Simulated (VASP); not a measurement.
# B18HN18 (a cell with a defect) in VASP: settings compared, part 2 of 2

VASP 6.6.1. Earlier steps stand in the parts before.

## (3) Single point, r2SCAN

POSCAR

```
B18HN18
1.0
    7.4650312800      0.0000000000      0.0000000000
   -3.7325156400      6.4649067300      0.0000000000
    0.0000000000      0.0000000000      6.4954828800
B N H
18 18 1
Direct
    0.1091862900      0.2152326800      0.2445981000
    0.2177184600      0.1044498300      0.7515665800
    0.1092481700      0.5496738700      0.2451087400
    0.2093776100      0.4340668300      0.7470924000
    0.1096682000      0.8826282700      0.2471986700
    0.2177942500      0.7721873000      0.7524458500
    0.4426779500      0.2152579800      0.2443783900
    0.5524104200      0.1057731400      0.7571114400
    0.4430433700      0.5493810400      0.2331804800
    0.5557303200      0.4342919400      0.7457989500
    0.4427024600      0.8830628600      0.2447394100
    0.5559197100      0.7806194500      0.7458123400
    0.7763566100      0.2160156400      0.2471996400
    0.8843346300      0.1056730000      0.7553943600
    0.7770580200      0.5496719900      0.2442951300
    0.8842250200      0.4376135300      0.7574821300
    0.7770684200      0.8831296200      0.2440763300
    0.8855558700      0.7723307400      0.7512597100
    0.1069757500      0.2157442200      0.7527938700
    0.2204013600      0.1052487200      0.2459448700
    0.1070970400      0.5492404000      0.7552963200
    0.2206203600      0.4387156400      0.2410222400
    0.1074530800      0.8825302900      0.7506758900
    0.2204043700      0.7719169200      0.2467612300
    0.4409965600      0.2159355400      0.7541674800
    0.5537533600      0.1052391600      0.2471542000
    0.4404412000      0.5493430000      0.7064466400
    0.5536487400      0.4386711900      0.2397641900
    0.4407396600      0.8828697000      0.7539714800
    0.5536903200      0.7717686700      0.2402076700
    0.7740277100      0.2159710100      0.7568432700
    0.8870925100      0.1052858000      0.2468021800
    0.7740462200      0.5490228700      0.7537251500
    0.8870873000      0.4386262500      0.2474769400
    0.7742570700      0.8830705600      0.7522070200
    0.8870545800      0.7719461100      0.2454741200
    0.4383841100      0.5482876200      0.5448883500
```

INCAR.step1

```
SYSTEM = B18HN18
PREC = Accurate
ENCUT = 580
ISMEAR = -1
SIGMA = 0.01
LREAL = Auto
LASPH = .True.
NELM = 120
NBANDS = 96
NELECT = 144.0
GGA = PE
ALGO = Normal
EDIFF = 1E-5
LWAVE = .True.
LCHARG = .False.
GGA_COMPAT = .False.
```

INCAR.step2

```
SYSTEM = B18HN18
PREC = Accurate
ENCUT = 580
EDIFF = 1E-6
ISMEAR = -1
SIGMA = 0.01
LREAL = Auto
LASPH = .True.
NELM = 120
ALGO = Normal
ISIF = 2
LWAVE = .False.
LCHARG = .False.
METAGGA = R2SCAN
LMIXTAU = .True.
NBANDS = 96
NELECT = 144.0
ISTART = 1
GGA_COMPAT = .False.
```

KPOINTS

```
Automatic mesh
0
Gamma
  1 1 1
  0.25 0.25 0.25
```

Potentials or basis: VASP PAW PBE potentials, release 64 (B, N, H).

Command:

```
$ cat potpaw_PBE.64/B/POTCAR potpaw_PBE.64/N/POTCAR potpaw_PBE.64/H/POTCAR > POTCAR
$ cp INCAR.step1 INCAR
$ mpirun -np 1 vasp_std > vasp.out
$ cp INCAR.step2 INCAR
$ mpirun -np 1 vasp_std > vasp.out
```

OUTCAR:

```text
SYSTEM = B18HN18
   PREC = Accurate
   ENCUT = 580
   EDIFF = 1E-6
   ISMEAR = -1
   LREAL = Auto
   LASPH = .True.
   NELM = 120
   ISIF = 2
   METAGGA = R2SCAN
   NELECT = 144.0
   ISTART = 1

 ion  position               nearest neighbor table
   1  0.109  0.215  0.245-  20 1.43  32 1.44  22 1.44
   2  0.218  0.104  0.752-  23 1.43  19 1.44  25 1.44
   3  0.109  0.550  0.245-  34 1.44  24 1.44  22 1.44
   4  0.209  0.434  0.747-  21 1.41  19 1.41  27 1.52
   5  0.110  0.883  0.247-  24 1.43  36 1.44  20 1.44
   6  0.218  0.772  0.752-  23 1.43  29 1.44  21 1.44
[... 18 lines left out ...]
  25  0.441  0.216  0.754-  10 1.41   8 1.43   2 1.44
  26  0.554  0.105  0.247-   7 1.43  11 1.44  13 1.44
  27  0.440  0.549  0.706-  37 1.05  10 1.51  12 1.52   4 1.52
  28  0.554  0.439  0.240-   9 1.43  15 1.44   7 1.44
  29  0.441  0.883  0.754-  12 1.41   8 1.44   6 1.44
  30  0.554  0.772  0.240-  11 1.44   9 1.44  17 1.44
  31  0.774  0.216  0.757-  14 1.43   8 1.43  16 1.43
  32  0.887  0.105  0.247-  13 1.43   1 1.44  17 1.44
  33  0.774  0.549  0.754-  10 1.41  16 1.43  18 1.44
  34  0.887  0.439  0.247-  15 1.43   3 1.44  13 1.44
  35  0.774  0.883  0.752-  12 1.41  18 1.44  14 1.44
  36  0.887  0.772  0.245-  17 1.43  15 1.44   5 1.44
  37  0.438  0.548  0.545-  27 1.05

  LATTYP: Found a hexagonal cell.
 ALAT       =     7.4650312800
 C/A-ratio  =     0.8701213212

  Lattice vectors:

 A1 = (   7.4650312800,   0.0000000000,   0.0000000000)
 A2 = (  -3.7325156400,   6.4649067300,   0.0000000000)
 A3 = (   0.0000000000,   0.0000000000,   6.4954828800)

Analysis of symmetry for initial positions (statically):
=====================================================================
 Subroutine PRICEL returns:
 Original cell was already a primitive cell.

 Routine SETGRP: Setting up the symmetry group for a
 hexagonal supercell.

 Subroutine GETGRP returns: Found  1 space group operations
 (whereof  1 operations were pure point group operations)
 out of a pool of 24 trial point group operations.

[... 189 lines left out ...]
   LORBIT       =      0    0 simple, 1 ext, 2 COOP (PROOUT), +10 PAW based schemes
   METAGGA = R2SCAN    functional components
   LHFCALC =     F    Hartree Fock is set to
   AEXX    =    0.0000 exact exchange contribution
   IVDW    =     0    specifies the selected vdW correction
   LEPSILON=     F    determine dielectric tensor
   LRPA    =     F    only Hartree local field effects (RPA)
 non-spin polarized calculation
  energy-cutoff  :      580.00
  volume of cell :      313.48
 maximum number of plane-waves:      9934
 NGX is ok and might be reduce to    60
   NGX = 29   NGY = 29   NGZ = 25

 number of electron     144.0000009 magnetization

 Free energy of the ion-electron system (eV)
  ---------------------------------------------------
  ext. energy  EPLUGINS =         0.00000000
  ---------------------------------------------------
  free energy    TOTEN  =      -354.35208464 eV

  energy without entropy =     -354.35208464  energy(sigma->0) =     -354.35208464

 E-fermi :   2.4524     XC(G=0): -10.9293

 val. band max:        2.1947887157   @ k =  -0.2500  -0.2500   0.2500
 cond. band min:       6.9687156072   @ k =   0.5000   0.2500   0.2500
 fundamental gap:      4.7739268916
 Fermi energy:         2.4524417645

 k-point     1 :       0.2500    0.2500    0.2500
  band No.  band energies     occupation
      1     -17.0854      2.00000
      2     -16.0544      2.00000
      3     -15.7345      2.00000
      4     -15.6637      2.00000
      5     -15.1646      2.00000
      6     -15.0785      2.00000
[... 511 lines left out ...]
     83       9.7116      0.00000
     84      10.1184      0.00000
 [bands above 84 left out]

------------------------ aborting loop because EDIFF is reached ----------------------------------------

  FORCE on cell =-STRESS in cart. coord.  units (eV):
  Direction    XX          YY          ZZ          XY          YZ          ZX
  --------------------------------------------------------------------------------------
  -------------------------------------------------------------------------------------
  Total        9.6019165      8.4556373     -5.3439986     -0.9299338     -0.0419080     -0.0436962
  in kB       49.0753232     43.2166991    -27.3131369     -4.7528846     -0.2141916     -0.2233311
  external PRESSURE =      21.6596285 kB  Pullay stress =       0.0000000 kB

 VOLUME and BASIS-vectors are now :
 -----------------------------------------------------------------------------
  energy-cutoff  :      580.00
  volume of cell :      313.48
      direct lattice vectors                 reciprocal lattice vectors
     7.465031280  0.000000000  0.000000000     0.133957912  0.077340636  0.000000000
    -3.732515640  6.464906730  0.000000000     0.000000000  0.154681273  0.000000000
     0.000000000  0.000000000  6.495482880     0.000000000  0.000000000  0.153953142

 POSITION                                       TOTAL-FORCE (eV/Angst)
 -----------------------------------------------------------------------------------
      0.01172      1.39146      1.58878        -0.163043      0.085796     -0.004427
      1.23541      0.67526      4.88179         0.209036     -0.131899      0.003889
     -1.23613      3.55359      1.59210        -0.207578      0.113310     -0.001052
     -0.05715      2.80620      4.85273         0.014900     -0.131183     -0.030300
     -2.47575      5.70611      1.60567        -0.195125      0.116171     -0.004032
     -1.25636      4.99212      4.88750         0.153523     -0.091508      0.010764
[... 29 lines left out ...]
      3.74059      4.99056      1.59447         0.178664     -0.112170      0.011013
      1.22606      3.54463      3.53931         0.010341      0.016469      0.279722
 -----------------------------------------------------------------------------------
    total drift:                                0.028307     -0.028718     -0.014020

  FREE ENERGIE OF THE ION-ELECTRON SYSTEM (eV)
  ---------------------------------------------------
  free  energy   TOTEN  =      -354.3520846377 eV

  energy  without entropy=     -354.3520846377  energy(sigma->0) =     -354.35208464
```

It took 11 min on 1 thread of Intel Xeon 6975P-C (Granite Rapids), shared host; peak memory 0.55 GiB.

Results:

```yaml
Free_energy: -354.3521 eV
Largest_force: 0.304 eV/Å
```

Forces on the atoms (eV/Å):
```
B   -0.163  0.086 -0.004
B    0.209 -0.132  0.004
B   -0.208  0.113 -0.001
B    0.015 -0.131 -0.030
B   -0.195  0.116 -0.004
B    0.154 -0.092  0.011
B   -0.174  0.084 -0.008
B    0.196 -0.137 -0.031
B   -0.161  0.096 -0.054
B    0.256 -0.159  0.039
B   -0.204  0.127  0.000
B    0.125  0.046 -0.030
B   -0.189  0.109 -0.001
B    0.148 -0.086  0.024
B   -0.160  0.116 -0.008
B    0.206 -0.113 -0.027
B   -0.151  0.116 -0.001
B    0.209 -0.129  0.004
N   -0.135  0.138  0.018
N    0.177 -0.092  0.005
N   -0.132  0.033 -0.010
N    0.208 -0.088 -0.004
N   -0.229  0.138  0.005
N    0.203 -0.112 -0.011
N   -0.253  0.137 -0.024
N    0.174 -0.103 -0.006
N   -0.094  0.042 -0.171
N    0.146 -0.086  0.023
N   -0.096  0.114  0.009
N    0.165 -0.140 -0.002
N   -0.173  0.106  0.012
N    0.177 -0.109 -0.002
N   -0.234  0.158 -0.012
N    0.182 -0.106 -0.011
N   -0.188  0.037  0.010
N    0.179 -0.112  0.011
H    0.010  0.016  0.280
```

Levels at points of the mesh, in eV from the Fermi level:
```csv
k point,band 68,band 69,band 70,band 71,band 72,band 73,band 74,band 75,band 76,band 77
"(0.25, 0.25, 0.25)",-1.18,-0.75,-0.64,-0.52,-0.26,4.53,4.96,5.16,5.56,6.00
```

Caveat: the k points lie up to 0.97 Å⁻¹ apart; the cell carries a net charge on a neutralising background, which shifts energy and pressure; the cell is charged against a uniform background, so pressure and absolute levels hang on convention; the PAW data sets were made with another functional, which shifts forces and pressure a little.

## (4) Single point, PBE

INCAR

```
ALGO     = Normal         # electronic algorithm
EDIFF    = 1E-6           # SCF threshold, eV
ENCUT    = 520            # plane-wave cutoff, eV
GGA      = PE             # functional
GGA_COMPAT= F            
ISIF     = 2              # what is computed and relaxed
ISMEAR   = -1             # smearing method
LASPH    = T              # aspherical terms in the spheres
LCHARG   = F              # write CHGCAR
LREAL    = Auto         
LWAVE    = F              # write WAVECAR
NBANDS   = 96             # bands
NELECT   = 144.0        
NELM     = 120            # most SCF steps
PREC     = Accurate       # precision mode
SIGMA    = 0.01           # smearing width, eV
```

KPOINTS is that of step 3.

POSCAR

```
B18HN18
1.0
    7.4650312809      0.0000000000      0.0000000000
   -3.7325156404      6.4649067293      0.0000000000
    0.0000000000      0.0000000000      6.4954828800
B N H
18 18 1
Direct
    0.1101621161      0.2166269878      0.2450553256
    0.2184055520      0.1044704033      0.7521201776
    0.1094402411      0.5495018125      0.2483217593
    0.2171638553      0.4377842648      0.7560352182
    0.1101455913      0.8831669406      0.2453279836
    0.2170662703      0.7697462828      0.7580760239
    0.4427514194      0.2161021525      0.2483197474
    0.5506373738      0.1042960527      0.7533639398
    0.4422534079      0.5487112835      0.2454222829
    0.5505446496      0.4365944276      0.7525356177
    0.4423266426      0.8831389243      0.2460371956
    0.5421541175      0.7661610528      0.7478705676
    0.7758056725      0.2165456934      0.2458445576
    0.8887574798      0.1126936512      0.7468906284
    0.7757577257      0.5487436216      0.2454149100
    0.8852457447      0.4378900526      0.7580303766
    0.7761467966      0.8829260831      0.2338419350
    0.8885819757      0.7664524264      0.7469086358
    0.1071291000      0.2151892535      0.7529667660
    0.2201123900      0.1054299469      0.2464678306
    0.1068853136      0.5481039962      0.7573634667
    0.2201572612      0.4387898626      0.2477647140
    0.1069222710      0.8811809049      0.7544406845
    0.2201443329      0.7720990452      0.2486262984
    0.4403158383      0.2146634132      0.7517157564
    0.5534734549      0.1053831453      0.2478953672
    0.4398212697      0.5478641817      0.7534788195
    0.5534571534      0.4387427354      0.2470008629
    0.4399361137      0.8813681806      0.7559051875
    0.5536792626      0.7721832607      0.2415207935
    0.7736100141      0.2149712609      0.7550303911
    0.8867804639      0.1052838144      0.2410436944
    0.7738496402      0.5480878789      0.7552500237
    0.8868196878      0.4387355601      0.2483876187
    0.7733128328      0.8814577884      0.7074026115
    0.8866892258      0.7721597247      0.2405952309
    0.7716804028      0.8804561325      0.5458114430
```

Command:

```
$ cat potpaw_PBE.64/B/POTCAR potpaw_PBE.64/N/POTCAR potpaw_PBE.64/H/POTCAR > POTCAR
$ mpirun -np 1 vasp_std > vasp.out
```

Run time: 7.2 min. Hardware: 1 thread of AMD EPYC 9R14 (Zen 4), shared host; peak memory 0.39 GiB.

Results (log left out):

- Free energy: -323.1241 eV
- Largest force: 0.267 eV/Å

Forces in eV/Å, atoms in the order of the input:
```
B   -0.182  0.106 -0.002
B    0.194 -0.134  0.000
B   -0.201  0.109 -0.001
B    0.168 -0.093  0.033
B   -0.189  0.096 -0.008
B    0.206 -0.092 -0.013
B   -0.201  0.117 -0.003
B    0.177 -0.091  0.008
B   -0.170  0.111 -0.003
B    0.219 -0.104  0.001
B   -0.192  0.101  0.003
B    0.151 -0.054 -0.020
B   -0.196  0.114  0.001
B    0.131 -0.086 -0.025
B   -0.185  0.104 -0.005
B    0.184 -0.139 -0.017
B   -0.177  0.089  0.000
B    0.149 -0.095  0.045
N   -0.171  0.082  0.016
N    0.199 -0.106  0.011
N   -0.179  0.102  0.009
N    0.185 -0.115  0.005
N   -0.185  0.149 -0.003
N    0.187 -0.103 -0.009
N   -0.229  0.138 -0.006
N    0.199 -0.104 -0.014
N   -0.172  0.088  0.021
N    0.188 -0.112  0.002
N   -0.189  0.032 -0.003
N    0.185 -0.100 -0.006
N   -0.131  0.158  0.011
N    0.173 -0.106 -0.007
N   -0.226  0.088 -0.020
N    0.183 -0.106 -0.003
N   -0.100  0.043  0.002
N    0.190 -0.101  0.017
H    0.006  0.013 -0.016
```

Levels at points of the mesh, in eV from the Fermi level:
```tsv
k point	band 69	band 70	band 71	band 72	band 73	band 74	band 75	band 76
(0.25, 0.25, 0.25)	-0.76	-0.63	-0.52	-0.26	3.93	4.33	4.55	4.94
```

Caveat: the k points lie up to 0.97 Å⁻¹ apart; the cell carries a net charge on a neutralising background, which shifts energy and pressure; the cell is charged against a uniform background, so pressure and absolute levels hang on convention.
